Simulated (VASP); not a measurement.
# A VASP study of AlN (PBE): structure first, properties next

What structure and properties does PBE give AlN, and how near are they to the measured ones? The steps: relaxing cell and atoms (PBE), second relaxation, single point with fields (PBE), band structure (PBE), density of states (PBE), zone-centre phonons (PBE), dielectric tensor and Born charges (PBE), optical spectrum (PBE), core levels (PBE), band structure (HSE06) and bands along the symmetry lines (TB-mBJ). The start is a cell from a database of measured crystal structures.

Method: PBE; plane waves and PAW (Al, N), in the first sound run; inputs show where later runs differ, in VASP 6.6.1.

**What experiment says.**

“Electronic structure and chemical bonding anisotropy investigation of wurtzite AlN” (2011, arxiv:1112.6088) quotes from earlier work for AlN, wurtzite (literature value): lattice constant a (a lattice parameter, reported experimental value) 3.111 Å [Literature experimental value cited in the paper's theory part].

“Structural, Surface and Optical Studies of m- and c-Face AlN Crystals Grown by Physical Vapor Transport Method” (2023, pmc:10004678) reports for AlN, wurtzite, by micro-Raman, 532 nm excitation (m-face PVT-grown bulk crystal, 300 K): Raman mode (E2(low)) about 247.6 cm⁻¹; Raman mode (A1(TO)) about 610.4 cm⁻¹ [m-face sample; 325 nm excitation gives 609.2 cm-1]; Raman mode (E2(high)) about 656.1 cm⁻¹ [stress-sensitive mode; residual stress in the crystal is evaluated from it]; Raman mode (E1(TO)) about 669.1 cm⁻¹.

**1. Starting point**

Before any relaxation, the start is as follows. Symmetry: P6_3mc, No. 186, hexagonal system. Conventional cell: a = 3.110 Å, b = 3.110 Å, c = 4.980 Å, α = 90.00°, β = 90.00°, γ = 120.00°. Nearest to Al lie 4 N at 1.89 to 1.90 Å. N has 4 Al at 1.89 to 1.90 Å nearest. Farther neighbours and most contacts between anions are not listed.

**2. Relaxing cell and atoms (PBE)**

The start need not lie at this functional's minimum. ISIF = 3 frees volume, shape and positions, and EDIFFG sets the threshold on forces and stress at which the search stops. PBE, the usual starting point, adds the gradient of the density.

File INCAR:

```
SYSTEM = AlN
PREC = Accurate
ENCUT = 520
EDIFF = 1E-06
NELM = 100
ISMEAR = 0
SIGMA = 0.05
LREAL = .FALSE.
ALGO = Normal
GGA = PE
NBANDS = 14
LORBIT = 11
LWAVE = .FALSE.
LCHARG = .FALSE.
KPAR = 4
IBRION = 2
NSW = 60
ISIF = 3
EDIFFG = -0.01
```

File POSCAR:

```
AlN
1.0
    3.1100000000      0.0000000000      0.0000000000
   -1.5550000000      2.6933390058      0.0000000000
    0.0000000000      0.0000000000      4.9800000000
Al N
2 2
Direct
    0.6666666667      0.3333333333      0.0000000000
    0.3333333333      0.6666666667      0.5000000000
    0.6666666667      0.3333333333      0.3820000000
    0.3333333333      0.6666666667      0.8820000000
```

File KPOINTS:

```
Automatic mesh
0
Gamma
7 7 4
0 0 0
```

The projector-augmented-wave data sets are Al and N (PBE family, release 64).

On the command line:

```console
mpirun -np 4 vasp_std
```

The program printed:

```text
[banner, memory and clock lines left out]
running    4 mpi-ranks, on    1 nodes
 distrk:  each k-point on    1 cores,    4 groups
 distr:  one band on    1 cores,    1 groups

 POSCAR found type information on POSCAR AlN
 POSCAR found :  2 types and       4 ions
 LDA part: xc-table for (Slater+PW92), standard interpolation
 POSCAR, INCAR and KPOINTS ok, starting setup
 FFT: planning ... GRIDC
 FFT: planning ... GRID_SOFT
 FFT: planning ... GRID
 WAVECAR not read
 entering main loop
       N       E                     dE             d eps       ncg     rms          rms(c)
DAV:   1     0.455398275129E+02    0.45540E+02   -0.74796E+03   672   0.103E+03
DAV:   2    -0.306201455857E+02   -0.76160E+02   -0.69725E+02   890   0.203E+02
DAV:   3    -0.344957733772E+02   -0.38756E+01   -0.38614E+01   888   0.492E+01
DAV:   4    -0.345232412847E+02   -0.27468E-01   -0.27464E-01   762   0.472E+00
DAV:   5    -0.345236031346E+02   -0.36185E-03   -0.36183E-03   906   0.546E-01    0.122E+01
DAV:   6    -0.297542403965E+02    0.47694E+01   -0.13154E+01   822   0.271E+01    0.423E+00
DAV:   7    -0.297819567984E+02   -0.27716E-01   -0.76645E-01   738   0.628E+00    0.294E+00
DAV:   8    -0.297754825916E+02    0.64742E-02   -0.75120E-02   768   0.263E+00    0.540E-01
DAV:   9    -0.297696364709E+02    0.58461E-02   -0.19440E-02   894   0.102E+00    0.246E-01
DAV:  10    -0.297703263093E+02   -0.68984E-03   -0.30760E-03   774   0.366E-01    0.143E-01
DAV:  11    -0.297702109819E+02    0.11533E-03   -0.30133E-04   864   0.133E-01    0.349E-02
DAV:  12    -0.297702133578E+02   -0.23759E-05   -0.15148E-05   792   0.346E-02    0.105E-02
DAV:  13    -0.297702132520E+02    0.10582E-06   -0.60122E-06   882   0.186E-02
   1 F= -.29770213E+02 E0= -.29770213E+02  d E =-.297702E+02
 curvature:   0.00 expect dE= 0.000E+00 dE for cont linesearch  0.000E+00
 trial: gam= 0.00000 g(F)=  0.132E-04 g(S)=  0.370E-01 ort = 0.000E+00 (trialstep = 0.100E+01)
 search vector abs. value=  0.370E-01
 bond charge predicted
       N       E                     dE             d eps       ncg     rms          rms(c)
DAV:   1    -0.298322498221E+02   -0.62036E-01   -0.11867E+00   756   0.918E+00    0.167E+00
DAV:   2    -0.297726526397E+02    0.59597E-01   -0.17688E-01   768   0.311E+00    0.369E-01
DAV:   3    -0.297724296118E+02    0.22303E-03   -0.91232E-03   780   0.761E-01    0.147E-01
DAV:   4    -0.297721010355E+02    0.32858E-03   -0.27235E-04   828   0.145E-01    0.763E-02
DAV:   5    -0.297720129728E+02    0.88063E-04   -0.66004E-05   800   0.632E-02    0.270E-02
DAV:   6    -0.297720112287E+02    0.17440E-05   -0.17557E-06   752   0.107E-02    0.453E-03
DAV:   7    -0.297720113101E+02   -0.81342E-07   -0.85014E-07   450   0.654E-03
   2 F= -.29772011E+02 E0= -.29772011E+02  d E =-.179806E-02
[...]
3 F= -.29779710E+02 E0= -.29779710E+02  d E =-.949705E-02
[...]
4 F= -.29779707E+02 E0= -.29779707E+02  d E =-.949340E-02
 curvature:  -0.27 expect dE=-0.206E-04 dE for cont linesearch -0.336E-05
 ZBRENT: accuracy reached
 trial: gam= 0.02028 g(F)=  0.142E-04 g(S)=  0.613E-04 ort =-0.675E-03 (trialstep = 0.906E+00)
 search vector abs. value=  0.633E-04
 bond charge predicted
       N       E                     dE             d eps       ncg     rms          rms(c)
DAV:   1    -0.297797686775E+02   -0.61988E-04   -0.24632E-03   690   0.414E-01    0.272E-02
DAV:   2    -0.297797531307E+02    0.15547E-04   -0.21346E-05   870   0.392E-02    0.154E-02
DAV:   3    -0.297797450666E+02    0.80641E-05   -0.11504E-05   834   0.261E-02    0.128E-03
DAV:   4    -0.297797451162E+02   -0.49584E-07   -0.62629E-07   426   0.692E-03
   5 F= -.29779745E+02 E0= -.29779745E+02  d E =-.384672E-04
 trial-energy change:   -0.000038  1 .order   -0.000039   -0.000056   -0.000021
 step:   1.4703(harm=  1.4703)  dis= 0.00062  next Energy=   -29.779752 (dE=-0.454E-04)
 reached required accuracy - stopping structural energy minimisation
```

The job ended after 5 s (4 MPI ranks of AMD EPYC 9R45, shared host; peak memory 0.54 GiB; 18 s of CPU time).

The logs omit lines about the potential files and the build; timing stands in the text.

From OUTCAR (step 2):

```text
ion  position               nearest neighbor table
   1  0.667  0.333  0.000-   4 1.89   4 1.89   4 1.89   3 1.90   2 3.07   2 3.07   2 3.07   2 3.07
                             2 3.07   2 3.07
   2  0.333  0.667  0.500-   3 1.89   3 1.89   3 1.89   4 1.90   1 3.07   1 3.07   1 3.07   1 3.07
                             1 3.07   1 3.07
   3  0.667  0.333  0.382-   2 1.89   2 1.89   2 1.89   1 1.90
   4  0.333  0.667  0.882-   1 1.89   1 1.89   1 1.89   2 1.90

  LATTYP: Found a hexagonal cell.
 ALAT       =     3.1100000000
 C/A-ratio  =     1.6012861736

 Subroutine GETGRP returns: Found 12 space group operations
 (whereof  6 operations were pure point group operations)

The static configuration has the point symmetry C_3v.
 The point group associated with its full space group is C_6v.

 Found     24 irreducible k-points:

   k-points           NKPTS =     24   k-points in BZ     NKDIM =     24   number of bands    NBANDS=     14

   dimension x,y,z NGX =    24 NGY =   24 NGZ =   40
   dimension x,y,z NGXF=    48 NGYF=   48 NGZF=   80

   ENCUT  =  520.0 eV  38.22 Ry    6.18 a.u.   5.78  5.78  9.26*2*pi/ulx,y,z

   NELECT =      16.0000    total number of electrons

 k-points in reciprocal lattice and weights: Automatic mesh
   0.00000000  0.00000000  0.00000000       0.005
   0.14285714 -0.00000000  0.00000000       0.031
   0.28571429  0.00000000  0.00000000       0.031
   0.42857143 -0.00000000  0.00000000       0.031
   0.14285714  0.14285714  0.00000000       0.031
   0.28571429  0.14285714  0.00000000       0.061
   0.42857143  0.14285714  0.00000000       0.031
   0.28571429  0.28571429  0.00000000       0.031
   0.00000000  0.00000000  0.25000000       0.010
[...]
0.42857143  0.14285714  0.50000000       0.031
   0.28571429  0.28571429  0.50000000       0.031

 average (electrostatic) potential at core
       1 -71.9136       2 -71.9136       3 -60.1366       4 -60.1366

 E-fermi :   6.2399

 k-point     1 :       0.0000    0.0000    0.0000
  band No.  band energies     occupation
    ...
      4       5.1261      2.00000
      5       5.1261      2.00000
      6       5.7702      2.00000
      7       5.7702      2.00000
      8       5.9799      2.00000
      9      10.0282      0.00000
     10      12.4891      0.00000
     11      16.4447      0.00000
     12      17.0046      0.00000
     13      17.0046      0.00000
    ...

 k-point     2 :       0.1429   -0.0000    0.0000
  band No.  band energies     occupation
    ...
      4       4.0408      2.00000
      5       4.7519      2.00000
      6       4.8268      2.00000
      7       5.7147      2.00000
      8       5.8587      2.00000
      9      11.0553      0.00000
     10      13.3789      0.00000
     11      15.4165      0.00000
     12      15.7848      0.00000
     13      17.7077      0.00000
    ...

 k-point     3 :       0.2857    0.0000    0.0000
  band No.  band energies     occupation
    ...
      4       2.0974      2.00000
      5       3.1454      2.00000
      6       4.3055      2.00000
      7       5.3852      2.00000
      8       5.5064      2.00000
      9      12.1694      0.00000
     10      13.1382      0.00000
     11      13.7852      0.00000
     12      16.0723      0.00000
     13      17.3840      0.00000
    ...

  Total       -0.0252094     -0.0252094     -0.0082718      0.0000000     -0.0000000      0.0000000
  in kB       -0.9495863     -0.9495863     -0.3115820      0.0000000     -0.0000000      0.0000000
  external PRESSURE =      -0.7369182 kB  Pullay stress =       0.0000000 kB

  energy-cutoff  :      520.00
  volume of cell :       42.53
      direct lattice vectors                 reciprocal lattice vectors
     3.129521599  0.000000000  0.000000000     0.319537657  0.184485152 -0.000000000
    -1.564760799  2.710245206 -0.000000000     0.000000000  0.368970305  0.000000000
     0.000000000  0.000000000  5.014774568    -0.000000000 -0.000000000  0.199410758

 POSITION                                       TOTAL-FORCE (eV/Angst)
 -----------------------------------------------------------------------------------
      1.56476      0.90342      0.00060         0.000000     -0.000000      0.008657
     -0.00000      1.80683      2.50799         0.000000      0.000000      0.008657
      1.56476      0.90342      1.91505        -0.000000      0.000000     -0.008657
     -0.00000      1.80683      4.42243        -0.000000     -0.000000     -0.008657
 -----------------------------------------------------------------------------------
    total drift:                                0.000000     -0.000000      0.000660

  FREE ENERGIE OF THE ION-ELECTRON SYSTEM (eV)
  ---------------------------------------------------
  free  energy   TOTEN  =       -29.7797451162 eV

  energy  without entropy=      -29.7797451162  energy(sigma->0) =      -29.77974512

 reached required accuracy - stopping structural energy minimisation

 total charge
# of ion       s       p       d       tot
------------------------------------------
    1        0.366   0.431   0.000   0.797
    2        0.366   0.431   0.000   0.797
    3        1.222   2.627   0.000   3.849
    4        1.222   2.627   0.000   3.849
--------------------------------------------------
tot          3.176   6.115   0.000   9.291

[... 3 further parts left out ...]
```

CONTCAR:

```
AlN
   1.00000000000000
     3.1295215986289624    0.0000000000000000    0.0000000000000000
    -1.5647607993144812    2.7102452061357369   -0.0000000000000000
     0.0000000000000000    0.0000000000000000    5.0147745679233493
  Al              N
     2     2
Direct
     0.6666666667000030    0.3333333332999970    0.0001193989710137
     0.3333333332999970    0.6666666667000030    0.5001193989710138
     0.6666666667000030    0.3333333332999970    0.3818806010289842
     0.3333333332999970    0.6666666667000030    0.8818806010289841
```

The gap is read on the k-mesh alone, so it is an upper bound where the band edges lie off the mesh. The run keeps the 12 symmetry operations of its start, so it cannot find a distortion of lower symmetry.

The steps of the relaxation:

| step | energy less that of the first step (eV) | largest force (eV/Å) | pressure (GPa) | volume (Å³) |
| --- | --- | --- | --- | --- |
| 1 | 0.0000 | 0.0083 | 3.88 | 41.71 |
| 2 | -0.0018 | 0.0092 | -3.26 | 43.26 |
| 3 | -0.0095 | 0.0086 | 0.01 | 42.52 |
| 4 | -0.0095 | 0.0086 | -0.07 | 42.53 |
| 5 | -0.0095 | 0.0087 | -0.07 | 42.53 |

| conventional cell, symmetrised | before | after | change |
| --- | --- | --- | --- |
| a (Å) | 3.110 | 3.130 | +0.6 % |
| b (Å) | 3.110 | 3.130 | +0.6 % |
| c (Å) | 4.980 | 5.015 | +0.7 % |
| volume (Å³/atom) | 10.43 | 10.63 | +2.0 % |

The relaxed structure:

```
Al N
1.0
     3.12952    0.00000    0.00000
    -1.56476    2.71025    0.00000
     0.00000    0.00000    5.01477
Al N
2 2
Direct
  0.66667 0.33333 0.00012
  0.33333 0.66667 0.50012
  0.66667 0.33333 0.38188
  0.33333 0.66667 0.88188
```

A gap read on the k-mesh alone can miss the band edges.

This step gave:

| Quantity | Value |
| --- | --- |
| electrons | 16 |
| bands | 14 |
| irreducible k-points | 24 |
| symmetry operations | 12 |
| free energy (TOTEN) | -29.78 eV |
| Fermi energy | 6.240 eV |
| pressure | -0.07369 GPa |
| metallic | no |
| valence top at k | 0, 0, 0 |
| conduction bottom at k | 0, 0, 0 |
| least direct gap at k | 0, 0, 0 |
| SCF cycles over all ionic steps | 33 |
| gap on the k-mesh | 4.048 eV |
| least direct gap on the k-mesh | 4.048 eV |

It ends with a largest force of 0.009 eV/Å and a pressure of -0.07 GPa. The volume lies +2.0 % from that of the database's start.

**3. Second relaxation**

A relaxation keeps the plane waves of the cell it began with, so it is repeated from the new cell, on a basis made for it.

INCAR is that of step 2.

File POSCAR:

```
AlN
1.0
    3.1295215986      0.0000000000      0.0000000000
   -1.5647607993      2.7102452061      0.0000000000
    0.0000000000      0.0000000000      5.0147745679
Al N
2 2
Direct
    0.6666666667      0.3333333333      0.0001193990
    0.3333333333      0.6666666667      0.5001193990
    0.6666666667      0.3333333333      0.3818806010
    0.3333333333      0.6666666667      0.8818806010
```

KPOINTS is that of step 2.

On the command line:

```console
mpirun -np 4 vasp_std
```

The program printed:

```text
[... set-up lines as in an earlier step ...]
 entering main loop
       N       E                     dE             d eps       ncg     rms          rms(c)
DAV:   1     0.470737907875E+02    0.47074E+02   -0.75244E+03   672   0.103E+03
DAV:   2    -0.303890757548E+02   -0.77463E+02   -0.70875E+02   958   0.204E+02
DAV:   3    -0.344319162881E+02   -0.40428E+01   -0.40280E+01   906   0.497E+01
DAV:   4    -0.344602209528E+02   -0.28305E-01   -0.28302E-01   762   0.473E+00
DAV:   5    -0.344605888802E+02   -0.36793E-03   -0.36792E-03   894   0.547E-01    0.121E+01
DAV:   6    -0.297643946334E+02    0.46962E+01   -0.13176E+01   822   0.270E+01    0.419E+00
DAV:   7    -0.297918270431E+02   -0.27432E-01   -0.70120E-01   738   0.612E+00    0.291E+00
DAV:   8    -0.297850916476E+02    0.67354E-02   -0.71790E-02   780   0.261E+00    0.544E-01
DAV:   9    -0.297796343408E+02    0.54573E-02   -0.17796E-02   888   0.978E-01    0.248E-01
DAV:  10    -0.297803309041E+02   -0.69656E-03   -0.30102E-03   786   0.361E-01    0.140E-01
DAV:  11    -0.297802160680E+02    0.11484E-03   -0.29595E-04   822   0.131E-01    0.350E-02
DAV:  12    -0.297802189567E+02   -0.28888E-05   -0.15704E-05   822   0.343E-02    0.101E-02
DAV:  13    -0.297802187088E+02    0.24792E-06   -0.70337E-06   846   0.200E-02
   1 F= -.29780219E+02 E0= -.29780219E+02  d E =-.297802E+02
 curvature:   0.00 expect dE= 0.000E+00 dE for cont linesearch  0.000E+00
 trial: gam= 0.00000 g(F)=  0.145E-04 g(S)=  0.716E-05 ort = 0.000E+00 (trialstep = 0.100E+01)
 search vector abs. value=  0.216E-04
 reached required accuracy - stopping structural energy minimisation
```

It took 2.2 s on 4 MPI ranks; peak memory 0.51 GiB.

Parts of OUTCAR (step 3):

```text
  LATTYP: Found a hexagonal cell.
 ALAT       =     3.1295215986
 C/A-ratio  =     1.6024093172

 Found     24 irreducible k-points:

   ENCUT  =  520.0 eV  38.22 Ry    6.18 a.u.   5.82  5.82  9.32*2*pi/ulx,y,z

   NELECT =      16.0000    total number of electrons

 E-fermi :   6.2361

 k-point     1 :       0.0000    0.0000    0.0000
  band No.  band energies     occupation
    ...
      4       5.1257      2.00000
      5       5.1257      2.00000
      6       5.7697      2.00000
      7       5.7697      2.00000
      8       5.9795      2.00000
      9      10.0281      0.00000
     10      12.4891      0.00000
     11      16.4445      0.00000
     12      17.0048      0.00000
     13      17.0048      0.00000
    ...

 k-point     2 :       0.1429    0.0000    0.0000
  band No.  band energies     occupation
    ...
      4       4.0405      2.00000
      5       4.7516      2.00000
      6       4.8265      2.00000
      7       5.7143      2.00000
      8       5.8582      2.00000
      9      11.0551      0.00000
     10      13.3788      0.00000
     11      15.4164      0.00000
     12      15.7849      0.00000
     13      17.7078      0.00000
    ...

  Total       -0.0172231     -0.0172231     -0.0003951      0.0000000      0.0000000     -0.0000000
  in kB       -0.6487592     -0.6487592     -0.0148818      0.0000000      0.0000000     -0.0000000
  external PRESSURE =      -0.4374667 kB  Pullay stress =       0.0000000 kB

  energy-cutoff  :      520.00
  volume of cell :       42.53
      direct lattice vectors                 reciprocal lattice vectors
     3.129521599  0.000000000  0.000000000     0.319537657  0.184485152  0.000000000
    -1.564760799  2.710245206  0.000000000     0.000000000  0.368970305  0.000000000
     0.000000000  0.000000000  5.014774568     0.000000000  0.000000000  0.199410758

 POSITION                                       TOTAL-FORCE (eV/Angst)
 -----------------------------------------------------------------------------------
      1.56476      0.90342      0.00060         0.000000     -0.000000      0.008658
     -0.00000      1.80683      2.50799        -0.000000      0.000000      0.008658
      1.56476      0.90342      1.91505         0.000000     -0.000000     -0.008658
     -0.00000      1.80683      4.42243        -0.000000      0.000000     -0.008658
 -----------------------------------------------------------------------------------
    total drift:                                0.000000     -0.000000      0.000603

  FREE ENERGIE OF THE ION-ELECTRON SYSTEM (eV)
  ---------------------------------------------------
  free  energy   TOTEN  =       -29.7802187088 eV

  energy  without entropy=      -29.7802187088  energy(sigma->0) =      -29.78021871

 total charge
# of ion       s       p       d       tot
------------------------------------------
    1        0.366   0.431   0.000   0.797
    2        0.366   0.431   0.000   0.797
    3        1.222   2.627   0.000   3.848
    4        1.222   2.627   0.000   3.848
--------------------------------------------------
tot          3.175   6.116   0.000   9.291

[... 5 parts as in an earlier step ...]

[... 7 further parts left out ...]
```

CONTCAR:

```
AlN
   1.00000000000000
     3.1295215985999998    0.0000000000000000    0.0000000000000000
    -1.5647607992999999    2.7102452061000002    0.0000000000000000
     0.0000000000000000    0.0000000000000000    5.0147745679000000
  Al              N
     2     2
Direct
     0.6666666667000030    0.3333333332999970    0.0001193989999990
     0.3333333332999970    0.6666666667000030    0.5001193989999990
     0.6666666667000030    0.3333333332999970    0.3818806009999989
     0.3333333332999970    0.6666666667000030    0.8818806009999989
```

Little changed from the start: no atom moved by 0.005 Å and no cell edge by 0.1 %.

Numbers from this step:

```yaml
fermi_energy: 6.236 eV
pressure: -0.04375 GPa
scf_cycles_over_all_ionic_steps: 13
gap_on_the_k_mesh: 4.049 eV
least_direct_gap_on_the_k_mesh: 4.049 eV
```

It ends with a largest force of 0.009 eV/Å and a pressure of -0.04 GPa. The volume moved by under 0.01 %: the run met its threshold at the first step.

(Part 1 of 8 ends here.)

[Lines on the potential files, build, host, timing and source positions are cut from VASP's logs without a mark.]

[Logs are printed without paths, hosts, clocks, repeated set-up lines and the standing remarks that a program may print on its own settings, such as how far it seeks lower states.]

[Hosts, paths, dates, database ids (printed as entryN), source tags and the programs' standing remarks are cut or masked in the printed files.]

[A measured line is paired with the nearest computed mode of its activity, which favours agreement.]

[In band tables of VASP the shares of atoms and orbitals are scaled to a sum of 1 inside the atoms' spheres.]
